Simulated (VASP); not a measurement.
# GaCu3 (Pm-3m) in VASP: single point with r2SCAN

Aim: the single point of GaCu3 with r2SCAN.

All numbers are computed with VASP 6.6.1; they aren't measurements. Logs are shortened: lines on timing, memory, paths and dates and some standing lists are left out, and cuts for length are marked.

### 1 The cell of the first run

Symmetry: Pm-3m, No. 221, cubic system. The conventional cell has a = 3.645 Å, b = 3.645 Å, c = 3.645 Å, α = 90.00°, β = 90.00°, γ = 90.00°. Within 3.4 Å of Ga (site symmetry m-3m) lie 12 Cu at 2.58 Å. Within 3.4 Å of Cu (site symmetry 4/mmm) lie 4 Ga at 2.58 Å and 8 Cu at 2.58 Å.

### 2 Single point, r2SCAN

Contents of POSCAR:

```
GaCu3
1.0
    3.6453948600      0.0000000000      0.0000000000
    0.0000000000      3.6453948600      0.0000000000
    0.0000000000      0.0000000000      3.6453948600
Ga Cu
1 3
Direct
    0.0000000000      0.0000000000      0.0000000000
    0.5000000000      0.0000000000      0.5000000000
    0.5000000000      0.5000000000      0.0000000000
    0.0000000000      0.5000000000      0.5000000000
```

Contents of INCAR.step1:

```
ALGO = Normal
EDIFF = 1E-4
ENCUT = 520
GGA = PE
ISMEAR = 0
LASPH = T
LCHARG = F
LREAL = F
LWAVE = T
NBANDS = 31
NELM = 100
PREC = Accurate
SIGMA = 0.1
```

Contents of INCAR.step2:

```
ALGO = Normal
EDIFF = 1E-6
ENCUT = 520
ISIF = 2
ISMEAR = 0
ISTART = 1
LASPH = T
LCHARG = T
LELF = T
LMIXTAU = T
LREAL = F
LVHAR = T
LWAVE = F
METAGGA = R2SCAN
NBANDS = 31
NELM = 100
PREC = Accurate
SIGMA = 0.1
```

Contents of KPOINTS:

```
Automatic mesh
0
Gamma
  5 5 5
  0.5 0.5 0.5
```

Potentials or basis: VASP PAW PBE potentials, release 64 (Ga_d, Cu).

The run is started by

```
> cat potpaw_PBE.64/Ga_d/POTCAR potpaw_PBE.64/Cu/POTCAR > POTCAR
> cp INCAR.step1 INCAR
> mpirun -np 1 vasp_std > vasp.out
> cp INCAR.step2 INCAR
> mpirun -np 1 vasp_std > vasp.out
```

OUTCAR:

```text
EDIFF = 1E-6
   ENCUT = 520
   ISIF = 2
   ISMEAR = 0
   ISTART = 1
   LASPH = T
   LREAL = F
   METAGGA = R2SCAN
   NELM = 100
   PREC = Accurate

 ion  position               nearest neighbor table
   1  0.000  0.000  0.000-   2 2.58   3 2.58   4 2.58   2 2.58   4 2.58   3 2.58   4 2.58   4 2.58
                             2 2.58   3 2.58   2 2.58   3 2.58
   2  0.500  0.000  0.500-   1 2.58   3 2.58   4 2.58   1 2.58   3 2.58   3 2.58   4 2.58   3 2.58
                             1 2.58   4 2.58   1 2.58   4 2.58
   3  0.500  0.500  0.000-   1 2.58   2 2.58   4 2.58   2 2.58   4 2.58   1 2.58   2 2.58   2 2.58
                             1 2.58   4 2.58   4 2.58   1 2.58
   4  0.000  0.500  0.500-   1 2.58   2 2.58   3 2.58   1 2.58   3 2.58   1 2.58   2 2.58   1 2.58
                             2 2.58   3 2.58   3 2.58   2 2.58

  LATTYP: Found a simple cubic cell.
 ALAT       =     3.6453948600

  Lattice vectors:

 A1 = (   3.6453948600,   0.0000000000,   0.0000000000)
 A2 = (   0.0000000000,   3.6453948600,   0.0000000000)
 A3 = (   0.0000000000,   0.0000000000,   3.6453948600)

Analysis of symmetry for initial positions (statically):
=====================================================================
 Subroutine PRICEL returns:
 Original cell was already a primitive cell.

 Routine SETGRP: Setting up the symmetry group for a
 simple cubic supercell.

 Subroutine GETGRP returns: Found 48 space group operations
 (whereof 48 operations were pure point group operations)
 out of a pool of 48 trial point group operations.

The static configuration has the point symmetry O_h .

Analysis of symmetry for dynamics (positions and initial velocities):
=====================================================================
 Subroutine PRICEL returns:
 Original cell was already a primitive cell.

 Routine SETGRP: Setting up the symmetry group for a
 simple cubic supercell.

 Subroutine GETGRP returns: Found 48 space group operations
 (whereof 48 operations were pure point group operations)
 out of a pool of 48 trial point group operations.

The dynamic configuration has the point symmetry O_h .

 Subroutine INISYM returns: Found 48 space group operations
 (whereof 48 operations are pure point group operations),
 and found     1 'primitive' translations

----------------------------------------------------------------------------------------

                                     Primitive cell

  volume of cell :      48.4433

  direct lattice vectors                    reciprocal lattice vectors
     3.645394860  0.000000000  0.000000000     0.274318706  0.000000000  0.000000000
     0.000000000  3.645394860  0.000000000     0.000000000  0.274318706  0.000000000
     0.000000000  0.000000000  3.645394860     0.000000000  0.000000000  0.274318706

  length of vectors
     3.645394860  3.645394860  3.645394860     0.274318706  0.274318706  0.274318706

  position of ions in fractional coordinates (direct lattice)
     0.000000000  0.000000000  0.000000000
     0.500000000  0.000000000  0.500000000
     0.500000000  0.500000000  0.000000000
     0.000000000  0.500000000  0.500000000

  ion indices of the primitive-cell ions
   primitive index   ion index
                 1           1
                 2           2
                 3           3
                 4           4

----------------------------------------------------------------------------------------

 KPOINTS: Automatic mesh

Automatic generation of k-mesh.
 Grid dimensions read from file:
 generate k-points for:    5    5    5

 Generating k-lattice:

  Cartesian coordinates                     Fractional coordinates (reciprocal lattice)
     0.054863741  0.000000000  0.000000000     0.200000000  0.000000000  0.000000000
     0.000000000  0.054863741  0.000000000     0.000000000  0.200000000  0.000000000
     0.000000000  0.000000000  0.054863741     0.000000000  0.000000000  0.200000000

  Length of vectors
     0.054863741  0.054863741  0.054863741

  Shift w.r.t. Gamma in fractional coordinates (k-lattice)
     0.500000000  0.500000000  0.500000000

 Subroutine IBZKPT returns following result:
 ===========================================

 Found     10 irreducible k-points:

 Following reciprocal coordinates:
            Coordinates               Weight
  0.100000  0.100000  0.100000      8.000000
  0.300000  0.100000  0.100000     24.000000
  0.500000  0.100000  0.100000     12.000000
  0.300000  0.300000  0.100000     24.000000
  0.500000  0.300000  0.100000     24.000000
  0.500000  0.500000  0.100000      6.000000
  0.300000  0.300000  0.300000      8.000000
  0.500000  0.300000  0.300000     12.000000
  0.500000  0.500000  0.300000      6.000000
  0.500000  0.500000  0.500000      1.000000
   k-points           NKPTS =     10   k-points in BZ     NKDIM =     10   number of bands    NBANDS=     31
   number of dos      NEDOS =    301   number of ions     NIONS =      4
   total plane-waves  NPLWV =  21952
   dimension x,y,z NGX =    28 NGY =   28 NGZ =   28
   dimension x,y,z NGXF=    56 NGYF=   56 NGZF=   56
   ions per type =               1   3
   NGX,Y,Z   is equivalent  to a cutoff of  12.77, 12.77, 12.77 a.u.
   NGXF,Y,Z  is equivalent  to a cutoff of  25.54, 25.54, 25.54 a.u.
 SYSTEM =  unknown system
   PREC   = accura    normal or accurate (medium, high low for compatibility)
   ISTART =      1    job   : 0-new  1-cont  2-samecut
   ICHARG =      0    charge: 1-file 2-atom 10-const
   ISPIN  =      1    spin polarized calculation?
   LNONCOLLINEAR =      F non collinear calculations
   LSORBIT =      F    spin-orbit coupling
   LASPH  =      T    aspherical Exc in radial PAW
   ENCUT  =  520.0 eV  38.22 Ry    6.18 a.u.   6.78  6.78  6.78*2*pi/ulx,y,z
   NELM   =    100;   NELMIN=  2; NELMDL=  0     # of ELM steps
   EDIFF  = 0.1E-05   stopping-criterion for ELM
   LREAL  =      F    real-space projection
   EDIFFG = 0.1E-04   stopping-criterion for IOM
   NSW    =      0    number of steps for IOM
   IBRION =     -1    ionic relax: 0-MD 1-quasi-New 2-CG
   NFREE  =      0    steps in history (QN), initial steepest desc. (CG)
   ISIF   =      2    stress and relaxation
   ISYM   =      2    0-nonsym 1-usesym 2-fastsym
   POTIM  = 0.5000    time-step for ionic-motion
   TEBEG  =    0.0;   TEEND  =   0.0 temperature during run
   PSTRESS=    0.0 pullay stress
   NELECT =      46.0000    total number of electrons
   NUPDOWN=      -1.0000    fix difference up-down
   EMIN   =  10.00;   EMAX   =-10.00  energy-range for DOS
   EFERMI =   0.00;   METHOD = LEGACY
   ISMEAR =     0;   SIGMA  =   0.10  broadening in eV -4-tet -1-fermi 0-gaus
   EFERMI_NEDOS =   21; number of points for ismear=-14 and -15
   IALGO  =     38    algorithm
   IMIX   =      4    mixing-type and parameters
     AMIX     =   0.40;   BMIX     =  1.00
     AMIX_MAG =   1.60;   BMIX_MAG =  1.00
  volume/ion in A,a.u.               =      12.11        81.73
  Fermi-wavevector in a.u.,A,eV,Ry     =   1.609099  3.040757 35.228215  2.589201
  Thomas-Fermi vector in A             =   2.704863
   LORBIT       =      0    0 simple, 1 ext, 2 COOP (PROOUT), +10 PAW based schemes
   METAGGA = R2SCAN    functional components
   LHFCALC =     F    Hartree Fock is set to
   AEXX    =    0.0000 exact exchange contribution
   IVDW    =     0    specifies the selected vdW correction
   LEPSILON=     F    determine dielectric tensor
   LRPA    =     F    only Hartree local field effects (RPA)
 non-spin polarized calculation
 Gauss-broadening in eV      SIGMA  =   0.10
  energy-cutoff  :      520.00
  volume of cell :       48.44
 maximum number of plane-waves:      1328
 NGX is ok and might be reduce to    28
   NGX = 13   NGY = 13   NGZ = 13

 number of electron      46.0000006 magnetization

 Free energy of the ion-electron system (eV)
  ---------------------------------------------------
  ext. energy  EPLUGINS =         0.00000000
  ---------------------------------------------------
  free energy    TOTEN  =       -44.30982517 eV

  energy without entropy =      -44.30243268  energy(sigma->0) =      -44.30612892

 E-fermi :   7.9833     XC(G=0): -14.0042

 val. band max:        7.9524379618   @ k =   0.5000   0.3000   0.3000
 cond. band min:       8.3001258567   @ k =   0.5000   0.5000   0.5000
 fundamental gap:      0.3476878948
 Fermi energy:         7.9832730969

 k-point     1 :       0.1000    0.1000    0.1000
  band No.  band energies     occupation
      1      -7.3637      2.00000
      2      -7.3637      2.00000
      3      -7.3232      2.00000
      4      -7.3232      2.00000
      5      -7.3229      2.00000
      6      -3.1575      2.00000
[... 23 lines left out ...]
     30      17.6966      0.00000
     31      20.0412      0.00000

 k-point     2 :       0.3000    0.1000    0.1000
  band No.  band energies     occupation
      1      -7.3555      2.00000
      2      -7.3288      2.00000
      3      -7.3272      2.00000
      4      -7.3229      2.00000
      5      -7.3185      2.00000
      6      -2.2330      2.00000
[... 23 lines left out ...]
     30      18.6462      0.00000
     31      19.2854      0.00000

 k-point     3 :       0.5000    0.1000    0.1000
  band No.  band energies     occupation
      1      -7.3496      2.00000
      2      -7.3309      2.00000
      3      -7.3305      2.00000
      4      -7.3188      2.00000
      5      -7.2964      2.00000
      6      -0.9756      2.00000
[... 23 lines left out ...]
     30      17.8080      0.00000
     31      20.0919      0.00000

 k-point     4 :       0.3000    0.3000    0.1000
  band No.  band energies     occupation
      1      -7.3487      2.00000
      2      -7.3332      2.00000
      3      -7.3269      2.00000
      4      -7.3245      2.00000
      5      -7.2945      2.00000
      6      -1.3658      2.00000
[... 159 lines left out ...]
     30      21.5943      0.00000
     31      22.6362      0.00000

 k-point     9 :       0.5000    0.5000    0.3000
  band No.  band energies     occupation
      1      -7.3741      2.00000
      2      -7.3565      2.00000
      3      -7.3565      2.00000
      4      -7.2816      2.00000
      5      -7.2555      2.00000
      6       0.6348      2.00000
[... 23 lines left out ...]
     30      24.4776      0.00000
     31      24.4776      0.00000

 k-point    10 :       0.5000    0.5000    0.5000
  band No.  band energies     occupation
      1      -7.3736      2.00000
      2      -7.3736      2.00000
      3      -7.3736      2.00000
      4      -7.2577      2.00000
      5      -7.2577      2.00000
      6       0.7017      2.00000
[... 23 lines left out ...]
     30      26.7161      0.00000
     31      26.7161      0.00000

------------------------ aborting loop because EDIFF is reached ----------------------------------------

  FORCE on cell =-STRESS in cart. coord.  units (eV):
  Direction    XX          YY          ZZ          XY          YZ          ZX
  --------------------------------------------------------------------------------------
  -------------------------------------------------------------------------------------
  Total        0.2086335      0.2086335      0.2086335      0.0000000      0.0000000     -0.0000000
  in kB        6.9001888      6.9001888      6.9001888      0.0000000      0.0000000     -0.0000000
  external PRESSURE =       6.9001888 kB  Pullay stress =       0.0000000 kB

 VOLUME and BASIS-vectors are now :
 -----------------------------------------------------------------------------
  energy-cutoff  :      520.00
  volume of cell :       48.44
      direct lattice vectors                 reciprocal lattice vectors
     3.645394860  0.000000000  0.000000000     0.274318706  0.000000000  0.000000000
     0.000000000  3.645394860  0.000000000     0.000000000  0.274318706  0.000000000
     0.000000000  0.000000000  3.645394860     0.000000000  0.000000000  0.274318706

 POSITION                                       TOTAL-FORCE (eV/Angst)
 -----------------------------------------------------------------------------------
      0.00000      0.00000      0.00000         0.000000      0.000000      0.000000
      1.82270      0.00000      1.82270         0.000000      0.000000      0.000000
      1.82270      1.82270      0.00000         0.000000      0.000000      0.000000
      0.00000      1.82270      1.82270         0.000000      0.000000      0.000000
 -----------------------------------------------------------------------------------
    total drift:                                0.000000      0.000000      0.000000

  FREE ENERGIE OF THE ION-ELECTRON SYSTEM (eV)
  ---------------------------------------------------
  free  energy   TOTEN  =       -44.3098251707 eV

  energy  without entropy=      -44.3024326764  energy(sigma->0) =      -44.30612892
```

It took 66 s on 1 thread of AMD EPYC 7R13 (Zen 3), shared host; peak memory 0.13 GiB.

What came out:

```
Free energy            : -44.3098 eV
Pressure               : 0.7 GPa
Band gap on the k mesh : zero (band 23 reaches 10.58 eV, above the bottom of band 24 at 6.43 eV)
```

Levels at points of the mesh, in eV from the Fermi level:
```
           k point  band 22  band 23  band 24  band 25  band 26  band 27
(0.50, 0.50, 0.50)    -2.13    -2.13    -1.37     0.32     2.51     2.51
```

Caveat: the PAW data sets were made with another functional, which shifts forces and pressure a little.
